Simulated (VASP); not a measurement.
# CdSe, self-consistent run: which settings are enough?

CdSe, P3m1 (no. 156), 4 atoms in the cell. HSE06; PAW potentials Cd, Se (PBE set). VASP 6.6.1. The cell is changed on purpose: last atom moved by 0.05 Å along z, cell strained by -1.0% along z.

Wanted: energy within 2 meV/atom.

What the run is for: energy; Accuracy asked: standard.

POSCAR:
```
CdSe
1.0
    4.3000000000      0.0000000000      0.0000000000
   -2.1500000000      3.7239092363      0.0000000000
    0.0000000000      0.0000000000      6.9498000000
Cd Se
2 2
Direct
    0.6666666700      0.3333333300      0.5000000000
    0.3333333300      0.6666666700      0.0000000000
    0.6666666700      0.3333333300      0.8850000000
    0.3333333300      0.6666666700      0.3921225100
```

The series start from Plane-wave cutoff (eV): 360; k-point mesh: 4 × 4 × 2; FFT grid for exact exchange (PRECFOCK): Normal; Precision mode (PREC): Accurate; Aspherical gradient terms in the spheres (LASPH): yes; Electronic algorithm: ALGO=Normal. Each series keeps the choices made before it, and each single choice may use up half of a tolerance. Times cover all steps of a run.

## Plane-wave cutoff (eV)

| Plane-wave cutoff (eV) | Energy less reference (meV/atom) | Time (s) |
|---|---|---|
| 280 | 8.3 | 99 |
| 320 | 6.5 | 118 |
| 360 | 4.8 | 133 |
| 410 | 1.8 | 157 |
| 500 | 0.2 | 228 |
| 620 (reference) | 0.0 | 338 |

Chosen: 500, the loosest value from which every tighter one stays within half of the tolerance.

## k-point mesh

| k-point mesh | Energy less reference (meV/atom) | Time (s) |
|---|---|---|
| 2 × 2 × 1 | 154.8 | 16 |
| 4 × 4 × 2 | 9.5 | 228 |
| 6 × 6 × 4 (reference) | 0.0 | 1999 |

Chosen: 6 × 6 × 4; the next looser run is off by more than half of the tolerance, so convergence isn't shown beyond this value.

## FFT grid for exact exchange (PRECFOCK)

| FFT grid for exact exchange (PRECFOCK) | Energy less reference (meV/atom) | Time (s) |
|---|---|---|
| Fast | 0.0 | 1019 |
| Normal (reference) | 0.0 | 1999 |
| Accurate | ran out of time | 3670 |

Chosen: Fast, the loosest value from which every tighter one stays within half of the tolerance (runs without a result left aside).

A joint check of all choices isn't shown.

## The input

INCAR.step1:
```
ALGO = Normal
EDIFF = 1E-5
EFERMI = MIDGAP
ENCUT = 500
GGA = PE
GGA_COMPAT = False
ISIF = 2
ISMEAR = 0
KPAR = 4
LASPH = True
LCHARG = False
LREAL = False
LWAVE = True
NELM = 120
PREC = Accurate
SIGMA = 0.03
```

INCAR.step2, as INCAR.step1 but for:
```
- EDIFF = 1E-5
- LWAVE = True
+ EDIFF = 1E-6
+ HFSCREEN = 0.2
+ ISTART = 1
+ LHFCALC = True
+ LWAVE = False
+ PRECFOCK = Fast
```

KPOINTS:
```
Automatic mesh
0
Gamma
  6 6 4
  0 0 0
```

Commands (each step's output is kept before the next begins):
```
cat potpaw_PBE.64/Cd/POTCAR potpaw_PBE.64/Se/POTCAR > POTCAR
cp INCAR.step1 INCAR
mpirun -np 4 vasp_std > vasp.out
cp INCAR.step2 INCAR
mpirun -np 4 vasp_std > vasp.out
```

The chosen input took VASP 6.6.1 1019 s on 4 cores (Intel Xeon 6975P-C (Granite Rapids)), a shared host.

## An input that fails: one k point for a small cell

It runs to its end, but against the unchanged starting input it is off by 2681.4 meV/atom in the energy.

k mesh: 4 × 4 × 2 becomes 1 × 1 × 1.

Changes against the starting input:
```
(all steps)
- NELM = 120
- KPAR = 4
+ NELM = 83
```
